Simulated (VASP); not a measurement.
# Converging a slab model of a single sheet of CrSBr, part 3 of 5

Wanted: the error that each setting leaves in the work function or ionisation potential of a single sheet of CrSBr.

VASP 6.6.1, plane waves and PAW; the level of theory is named at each step.

Still holding for the runs below: The magnetic state follows from one typed start and may not be the lowest.

So far, highest filled level below the vacuum (eV): step 2 (the base run) 5.93; step 3 (another mesh, mesh points along a 2, k-mesh 2×2×1) 5.93.

## (7) Another vacuum, vacuum width 5

Level of this step: LDA, spin-polarised from a ferromagnetic start; plane waves and PAW (Br, Cr, S) (VASP).

Too little vacuum lets the faces of neighbouring images overlap, and too much only costs plane waves.

INCAR reads:

```
SYSTEM = CrSBr
PREC = Normal
ENCUT = 350
EDIFF = 1E-06
NELM = 120
ISMEAR = 0
SIGMA = 0.05
LREAL = .FALSE.
ALGO = Normal
GGA = CA
NBANDS = 32
ISPIN = 2
MAGMOM = 0 0 3 3 0 0
LASPH = .TRUE.
LMAXMIX = 4
LORBIT = 11
LWAVE = .FALSE.
LCHARG = .FALSE.
KPAR = 4
IDIPOL = 3
LDIPOL = .TRUE.
DIPOL = 0.5 0.5 0.5
LVHAR = .TRUE.
LVACPOTAV = .TRUE.
```

POSCAR reads:

```
CrSBr
1.0
    3.5404561400      0.0000000000      0.0000000000
    0.0000000000      4.7554718500      0.0000000000
    0.0000000000      0.0000000000     10.6079277200
Br Cr S
2 2 2
Direct
    0.5000000000      0.5000000000      0.7643272026
    0.0000000000      0.0000000000      0.2356727974
    0.0000000000      0.5000000000      0.5959502231
    0.5000000000      0.0000000000      0.4040497769
    0.0000000000      0.0000000000      0.5557854460
    0.5000000000      0.5000000000      0.4442145540
```

KPOINTS reads:

```
Automatic mesh
0
Gamma
7 6 1
0 0 0
```

PAW data sets: Br, Cr and S (PBE family, release 64).

Launch:

```sh
$ mpirun -np 4 vasp_std
```

What it wrote:

```text
[... set-up lines as in an earlier step ...]
 entering main loop
       N       E                     dE             d eps       ncg     rms          rms(c)
DAV:   1     0.277692476340E+03    0.27769E+03   -0.11163E+04  2048   0.770E+02
DAV:   2     0.216050636699E+01   -0.27553E+03   -0.25744E+03  2104   0.215E+02
DAV:   3    -0.402531806497E+02   -0.42414E+02   -0.40761E+02  2824   0.943E+01
DAV:   4    -0.421607455272E+02   -0.19076E+01   -0.18999E+01  2736   0.253E+01
DAV:   5    -0.422323821035E+02   -0.71637E-01   -0.71609E-01  2872   0.437E+00    0.192E+01
DAV:   6    -0.413432831792E+02    0.88910E+00   -0.29383E+01  3048   0.623E+01    0.214E+01
DAV:   7    -0.384299184550E+02    0.29134E+01   -0.13166E+01  2984   0.640E+01    0.862E+00
DAV:   8    -0.384809556955E+02   -0.51037E-01   -0.18537E+00  2720   0.623E+00    0.385E+00
DAV:   9    -0.383190433396E+02    0.16191E+00   -0.30258E-01  3144   0.815E+00    0.109E+00
DAV:  10    -0.383220967242E+02   -0.30534E-02   -0.63456E-02  2408   0.112E+00    0.568E-01
DAV:  11    -0.383213244560E+02    0.77227E-03   -0.42585E-03  3280   0.713E-01    0.168E-01
DAV:  12    -0.383213299542E+02   -0.54981E-05   -0.55001E-04  3104   0.164E-01    0.103E-01
DAV:  13    -0.383214396722E+02   -0.10972E-03   -0.22380E-04  3104   0.784E-02    0.440E-02
DAV:  14    -0.383214884755E+02   -0.48803E-04   -0.46032E-05  2864   0.342E-02    0.224E-02
DAV:  15    -0.383215286489E+02   -0.40173E-04   -0.29946E-05  2368   0.225E-02    0.123E-02
DAV:  16    -0.383215559194E+02   -0.27270E-04   -0.25571E-05  2584   0.306E-02    0.127E-02
DAV:  17    -0.383215602462E+02   -0.43268E-05   -0.48171E-06  2864   0.133E-02    0.810E-03
DAV:  18    -0.383215608305E+02   -0.58433E-06   -0.73033E-07  1728   0.105E-02
 -----------------------------------------------------------------------------
|                                                                             |
|           W    W    AA    RRRRR   N    N  II  N    N   GGGG   !!!           |
|           W    W   A  A   R    R  NN   N  II  NN   N  G    G  !!!           |
|           W    W  A    A  R    R  N N  N  II  N N  N  G       !!!           |
|           W WW W  AAAAAA  RRRRR   N  N N  II  N  N N  G  GGG   !            |
|           WW  WW  A    A  R   R   N   NN  II  N   NN  G    G                |
|           W    W  A    A  R    R  N    N  II  N    N   GGGG   !!!           |
|                                                                             |
|     The minimum charge density times volume of the cell along the axis      |
|     of the dipole correction is larger 1E-1, which could mean that your     |
|     workfunction is not accurate as there is no field free region in        |
|     your cell. Please consider either increasing the size of your cell      |
|     along the dipole correction (vacuum dimension) or perhaps               |
|     increasing the precision of your calculation.                           |
|                                                                             |
 -----------------------------------------------------------------------------

 [... a notice as in an earlier step ...]

   1 F= -.38321561E+02 E0= -.38321560E+02  d E =-.181978E-05  mag=     6.0000
 -----------------------------------------------------------------------------
|                                                                             |
|           W    W    AA    RRRRR   N    N  II  N    N   GGGG   !!!           |
|           W    W   A  A   R    R  NN   N  II  NN   N  G    G  !!!           |
|           W    W  A    A  R    R  N N  N  II  N N  N  G       !!!           |
|           W WW W  AAAAAA  RRRRR   N  N N  II  N  N N  G  GGG   !            |
|           WW  WW  A    A  R   R   N   NN  II  N   NN  G    G                |
|           W    W  A    A  R    R  N    N  II  N    N   GGGG   !!!           |
|                                                                             |
|     The minimum charge density times volume of the cell along the axis      |
|     of the dipole correction is larger 1E-1, which could mean that your     |
|     workfunction is not accurate as there is no field free region in        |
|     your cell. Please consider either increasing the size of your cell      |
|     along the dipole correction (vacuum dimension) or perhaps               |
|     increasing the precision of your calculation.                           |
|                                                                             |
 -----------------------------------------------------------------------------

 [... a notice as in an earlier step ...]
```

It took 8.6 s on 4 MPI ranks of Intel Xeon 6975P-C (Granite Rapids), shared host; peak memory 0.77 GiB; 32 s of CPU time.

OUTCAR, selected parts (step 7):

```text
   ENCUT  =  350.0 eV  25.72 Ry    5.07 a.u.   5.40  7.25 16.18*2*pi/ulx,y,z

   NELECT =      38.0000    total number of electrons

 dipolmoment           0.000000      0.000000     -0.000000 electrons x Angstroem

 E-fermi :   0.6470

 spin component 1
 k-point     1 :       0.0000    0.0000    0.0000
  band No.  band energies     occupation
    ...
     18      -0.4734      1.00000
     19      -0.4218      1.00000
     20      -0.3194      1.00000
     21       0.2001      1.00000
     22       0.5250      0.99972
     23       0.7754      0.00014
     24       0.9517      0.00000
     25       2.2409      0.00000
     26       2.2963      0.00000
     27       4.6970      0.00000
    ...

 k-point     2 :       0.1429    0.0000    0.0000
  band No.  band energies     occupation
    ...
     18      -0.3877      1.00000
     19      -0.1543      1.00000
     20      -0.0521      1.00000
     21       0.2133      1.00000
     22       0.4376      1.00000
     23       0.8415      0.00000
     24       0.9290      0.00000
     25       1.7419      0.00000
     26       1.9398      0.00000
     27       5.1378      0.00000
    ...

  Total       -4.9147378     -4.4925764     -3.8849880      0.0000000      0.0000000      0.0000000
  in kB      -44.0887261    -40.3016356    -34.8511314      0.0000000      0.0000000      0.0000000
  external PRESSURE =     -39.7471644 kB  Pullay stress =       0.0000000 kB

 POSITION                                       TOTAL-FORCE (eV/Angst)
 -----------------------------------------------------------------------------------
      1.77023      2.37774      8.10793         0.000000      0.000000     -0.507420
      0.00000      0.00000      2.50000         0.000000      0.000000      0.507420
      0.00000      2.37774      6.32180         0.000000      0.000000     -0.148673
      1.77023      0.00000      4.28613         0.000000      0.000000      0.148673
      0.00000      0.00000      5.89573         0.000000      0.000000     -0.471923
      1.77023      2.37774      4.71220         0.000000      0.000000      0.471923
 -----------------------------------------------------------------------------------
    total drift:                                0.000000      0.000000     -0.000000

  FREE ENERGIE OF THE ION-ELECTRON SYSTEM (eV)
  ---------------------------------------------------
  free  energy   TOTEN  =       -38.3215608305 eV

  energy  without entropy=      -38.3215590107  energy(sigma->0) =      -38.32155992

 magnetization (x)
# of ion       s       p       d       tot
------------------------------------------
    1        0.001   0.014   0.006   0.021
    2        0.001   0.014   0.006   0.021
    3        0.037   0.037   2.837   2.912
    4        0.037   0.037   2.837   2.912
    5       -0.005  -0.096   0.000  -0.101
    6       -0.005  -0.096   0.000  -0.101
--------------------------------------------------
tot          0.065  -0.089   5.686   5.662

[... 4 parts as in an earlier step ...]

[... 17 further parts left out ...]
```

This step gave:

```
electronic cycles              : 18
Fermi energy                   : 0.647 eV
gap on the k-mesh              : 0.2504 eV
least direct gap on the k-mesh : 0.2504 eV
```

Force by atom:

```tsv
atom	x (eV/Å)	y (eV/Å)	z (eV/Å)	size
Br1	0.000	0.000	-0.507	0.507
Br2	0.000	0.000	0.507	0.507
Cr3	0.000	0.000	-0.149	0.149
Cr4	0.000	0.000	0.149	0.149
S5	0.000	0.000	-0.472	0.472
S6	0.000	0.000	0.472	0.472
```

The program found no flat vacuum in this gap and printed no vacuum level, so no level below the vacuum can be given.

## (8) Another vacuum, vacuum width 8

INCAR is that of step 7.

POSCAR reads:

```
CrSBr
1.0
    3.5404561400      0.0000000000      0.0000000000
    0.0000000000      4.7554718500      0.0000000000
    0.0000000000      0.0000000000     13.6079277200
Br Cr S
2 2 2
Direct
    0.5000000000      0.5000000000      0.7060537003
    0.0000000000      0.0000000000      0.2939462997
    0.0000000000      0.5000000000      0.5747970634
    0.5000000000      0.0000000000      0.4252029366
    0.0000000000      0.0000000000      0.5434870020
    0.5000000000      0.5000000000      0.4565129980
```

KPOINTS is that of step 7.

Launch:

```sh
$ mpirun -np 4 vasp_std
```

What it wrote:

```text
[... set-up lines as in an earlier step ...]
 entering main loop
       N       E                     dE             d eps       ncg     rms          rms(c)
DAV:   1     0.283566244681E+03    0.28357E+03   -0.10970E+04  2048   0.738E+02
DAV:   2     0.677403244136E+01   -0.27679E+03   -0.25904E+03  2160   0.206E+02
DAV:   3    -0.400437593943E+02   -0.46818E+02   -0.45096E+02  2840   0.943E+01
DAV:   4    -0.421487488864E+02   -0.21050E+01   -0.20954E+01  2736   0.261E+01
[...]
DAV:  20    -0.383146338953E+02   -0.57677E-05   -0.31143E-07  1832   0.262E-03    0.196E-03
DAV:  21    -0.383146361364E+02   -0.22411E-05   -0.17644E-07  1664   0.230E-03    0.628E-04
DAV:  22    -0.383146369780E+02   -0.84154E-06   -0.14127E-07  1608   0.193E-03
 [... a notice as in an earlier step ...]

   1 F= -.38314637E+02 E0= -.38314636E+02  d E =-.289516E-05  mag=     6.0000
```

Run time: 12 s. Hardware: 4 MPI ranks; peak memory 0.88 GiB; 47 s of CPU time.

From OUTCAR (step 8):

```text
  Total       -4.8972481     -4.4664739     -3.8498738      0.0000000      0.0000000      0.0000000
  in kB      -34.2466313    -31.2342123    -26.9223053      0.0000000      0.0000000      0.0000000
  external PRESSURE =     -30.8010496 kB  Pullay stress =       0.0000000 kB

 POSITION                                       TOTAL-FORCE (eV/Angst)
 -----------------------------------------------------------------------------------
      1.77023      2.37774      9.60793         0.000000      0.000000     -0.517250
      0.00000      0.00000      4.00000         0.000000      0.000000      0.517250
      0.00000      2.37774      7.82180         0.000000      0.000000     -0.151300
      1.77023      0.00000      5.78613         0.000000      0.000000      0.151300
      0.00000      0.00000      7.39573         0.000000      0.000000     -0.472918
      1.77023      2.37774      6.21220         0.000000      0.000000      0.472918
 -----------------------------------------------------------------------------------
    total drift:                                0.000000      0.000000      0.000000

  FREE ENERGIE OF THE ION-ELECTRON SYSTEM (eV)
  ---------------------------------------------------
  free  energy   TOTEN  =       -38.3146369780 eV

  energy  without entropy=      -38.3146340828  energy(sigma->0) =      -38.31463553

[... 2 parts as in an earlier step ...]

[... 2 further parts left out ...]
[key lines of the parts left out:]
E-fermi :  -0.7752
```

Against the base run its depth below the vacuum changes by -0.01 eV and the energy by -0.2 meV an atom.

## (9) Another vacuum, vacuum width 24

INCAR is that of step 8.

POSCAR reads:

```
CrSBr
1.0
    3.5404561400      0.0000000000      0.0000000000
    0.0000000000      4.7554718500      0.0000000000
    0.0000000000      0.0000000000     29.6079277200
Br Cr S
2 2 2
Direct
    0.5000000000      0.5000000000      0.5947031446
    0.0000000000      0.0000000000      0.4052968554
    0.0000000000      0.5000000000      0.5343770439
    0.5000000000      0.0000000000      0.4656229561
    0.0000000000      0.0000000000      0.5199868084
    0.5000000000      0.5000000000      0.4800131916
```

KPOINTS is that of step 8.

Launch:

```sh
$ mpirun -np 4 vasp_std
```

What it wrote:

```text
[... set-up lines as in an earlier step ...]
 entering main loop
       N       E                     dE             d eps       ncg     rms          rms(c)
DAV:   1     0.299376748181E+03    0.29938E+03   -0.97082E+03  2048   0.644E+02
DAV:   2     0.174853466924E+02   -0.28189E+03   -0.26301E+03  2424   0.191E+02
DAV:   3    -0.394573927432E+02   -0.56943E+02   -0.55162E+02  2960   0.903E+01
DAV:   4    -0.421498913218E+02   -0.26925E+01   -0.26768E+01  2808   0.283E+01
[...]
DAV:  26    -0.383131420527E+02   -0.30521E-05   -0.95351E-08  1680   0.148E-03    0.552E-04
DAV:  27    -0.383131435232E+02   -0.14706E-05   -0.59496E-08  1688   0.124E-03    0.312E-04
DAV:  28    -0.383131441428E+02   -0.61954E-06   -0.44409E-08  1528   0.811E-04
 [... a notice as in an earlier step ...]

   1 F= -.38313144E+02 E0= -.38313143E+02  d E =-.293990E-05  mag=     5.9998
```

The job ended after 36 s (4 MPI ranks; peak memory 1.4 GiB).

OUTCAR, selected parts (step 9):

```text
  Total       -4.8943108     -4.4629738     -3.8445213      0.0000000      0.0000000      0.0000000
  in kB      -15.7304548    -14.3441255    -12.3564014      0.0000000      0.0000000      0.0000000
  external PRESSURE =     -14.1436606 kB  Pullay stress =       0.0000000 kB

 POSITION                                       TOTAL-FORCE (eV/Angst)
 -----------------------------------------------------------------------------------
      1.77023      2.37774     17.60793         0.000000      0.000000     -0.517066
      0.00000      0.00000     12.00000         0.000000      0.000000      0.517066
      0.00000      2.37774     15.82180         0.000000      0.000000     -0.152092
      1.77023      0.00000     13.78613         0.000000      0.000000      0.152092
      0.00000      0.00000     15.39573         0.000000      0.000000     -0.472961
      1.77023      2.37774     14.21220         0.000000      0.000000      0.472961
 -----------------------------------------------------------------------------------
    total drift:                                0.000000      0.000000      0.000000

  FREE ENERGIE OF THE ION-ELECTRON SYSTEM (eV)
  ---------------------------------------------------
  free  energy   TOTEN  =       -38.3131441428 eV

  energy  without entropy=      -38.3131412029  energy(sigma->0) =      -38.31314267

[... 2 parts as in an earlier step ...]

[... 2 further parts left out ...]
[key lines of the parts left out:]
E-fermi :  -3.4981
```

Against the base run its depth below the vacuum changes by +0.00 eV and the energy by +0.1 meV an atom.

## (10) Comparing the runs

Times are for 4 MPI ranks of Intel Xeon 6975P-C (Granite Rapids), shared host. The runs compared:

```tsv
no.	vacuum width	electronic cycles	moment of the cell, from the last line of the log (μB)	gap on the k-mesh (eV)	time	memory (GiB)
1	5	18	6	0.2504	8.6 s	0.77
2	8	22	6	0.2369	12 s	0.88
3	24	28	6.000	0.2364	36 s	1.4
```

## (11) A lower cutoff, ENCUT 210

A lower cutoff is cheaper, and the test is whether a potential difference survives it better than the total energy.

Changes to INCAR since step 9:

```diff
@@ -2,3 +2,3 @@
 PREC = Normal
-ENCUT = 350
+ENCUT = 210
 EDIFF = 1E-06
```

POSCAR reads:

```
CrSBr
1.0
    3.5404561400      0.0000000000      0.0000000000
    0.0000000000      4.7554718500      0.0000000000
    0.0000000000      0.0000000000     20.6079277397
Br Cr S
2 2 2
Direct
    0.5000000000      0.5000000000      0.6360623880
    0.0000000000      0.0000000000      0.3639376120
    0.0000000000      0.5000000000      0.5493903630
    0.5000000000      0.0000000000      0.4506096370
    0.0000000000      0.0000000000      0.5287155500
    0.5000000000      0.5000000000      0.4712844500
```

KPOINTS is that of step 9.

Launch:

```sh
$ mpirun -np 4 vasp_std
```

What it wrote:

```text
[... set-up lines as in an earlier step ...]
 entering main loop
       N       E                     dE             d eps       ncg     rms          rms(c)
DAV:   1     0.212243077421E+03    0.21224E+03   -0.83435E+03  2056   0.456E+02
DAV:   2    -0.739057947570E+01   -0.21963E+03   -0.20749E+03  2408   0.174E+02
DAV:   3    -0.408421378523E+02   -0.33452E+02   -0.32747E+02  2584   0.694E+01
DAV:   4    -0.419831460065E+02   -0.11410E+01   -0.11384E+01  2640   0.180E+01
[...]
DAV:  25    -0.381280627793E+02   -0.11765E-05   -0.25140E-08  1664   0.616E-04    0.265E-04
DAV:  26    -0.381280637905E+02   -0.10112E-05   -0.17293E-08  1624   0.496E-04    0.236E-04
DAV:  27    -0.381280641736E+02   -0.38313E-06   -0.67685E-09  1648   0.363E-04
 [... a notice as in an earlier step ...]

   1 F= -.38128064E+02 E0= -.38128062E+02  d E =-.433253E-05  mag=     6.0000
```

It took 12 s on 4 MPI ranks; peak memory 0.76 GiB.

OUTCAR, selected parts (step 11):

```text
  Total       -8.3597489     -7.9112924     -7.3395571      0.0000000      0.0000000      0.0000000
  in kB      -38.6026093    -36.5317823    -33.8916940      0.0000000      0.0000000      0.0000000
  external PRESSURE =     -36.3420285 kB  Pullay stress =       0.0000000 kB

 POSITION                                       TOTAL-FORCE (eV/Angst)
 -----------------------------------------------------------------------------------
      1.77023      2.37774     13.10793         0.000000      0.000000     -0.510010
      0.00000      0.00000      7.50000         0.000000      0.000000      0.510010
      0.00000      2.37774     11.32180         0.000000      0.000000     -0.163086
      1.77023      0.00000      9.28613         0.000000      0.000000      0.163086
      0.00000      0.00000     10.89573         0.000000      0.000000     -0.470470
      1.77023      2.37774      9.71220         0.000000      0.000000      0.470470
 -----------------------------------------------------------------------------------
    total drift:                                0.000000     -0.000000     -0.000000

  FREE ENERGIE OF THE ION-ELECTRON SYSTEM (eV)
  ---------------------------------------------------
  free  energy   TOTEN  =       -38.1280641736 eV

  energy  without entropy=      -38.1280598411  energy(sigma->0) =      -38.12806201

 magnetization (x)
# of ion       s       p       d       tot
------------------------------------------
    1        0.001   0.015   0.006   0.021
    2        0.001   0.015   0.006   0.021
    3        0.037   0.038   2.854   2.929
    4        0.037   0.038   2.854   2.929
    5       -0.005  -0.099   0.000  -0.104
    6       -0.005  -0.099   0.000  -0.104
--------------------------------------------------
tot          0.066  -0.094   5.719   5.691

[... 1 part as in an earlier step ...]

[... 2 further parts left out ...]
[key lines of the parts left out:]
E-fermi :  -2.4949
```

This step gave:

- electronic cycles: 27
- free energy (TOTEN): -38.13 eV
- Fermi energy: -2.495 eV
- moment of the cell, from the last line of the log: 6 μB
- vacuum levels: 3.324, 3.324 eV
- ionisation potentials of the upper and lower face: 5.931, 5.931 eV
- electron affinities of the upper and lower face: 5.703, 5.703 eV
- highest filled level below the vacuum: 5.931 eV
- gap on the k-mesh: 0.2286 eV
- least direct gap on the k-mesh: 0.2286 eV

Against the base run its depth below the vacuum changes by +0.00 eV and the energy by +30.9 meV an atom.

[end of part 3 of 5]

[Lines on the potential files, build, host, timing and source positions are cut from VASP's logs without a mark.]

[Logs are printed without paths, hosts, clocks, repeated set-up lines and the standing remarks that a program may print on its own settings, such as how far it seeks lower states.]

[Hosts, paths, dates, database ids (printed as entryN), source tags and the programs' standing remarks are cut or masked in the printed files.]

[In band tables of VASP the shares of atoms and orbitals are scaled to a sum of 1 inside the atoms' spheres.]

[Runs that stopped without an error message from VASP are left out.]
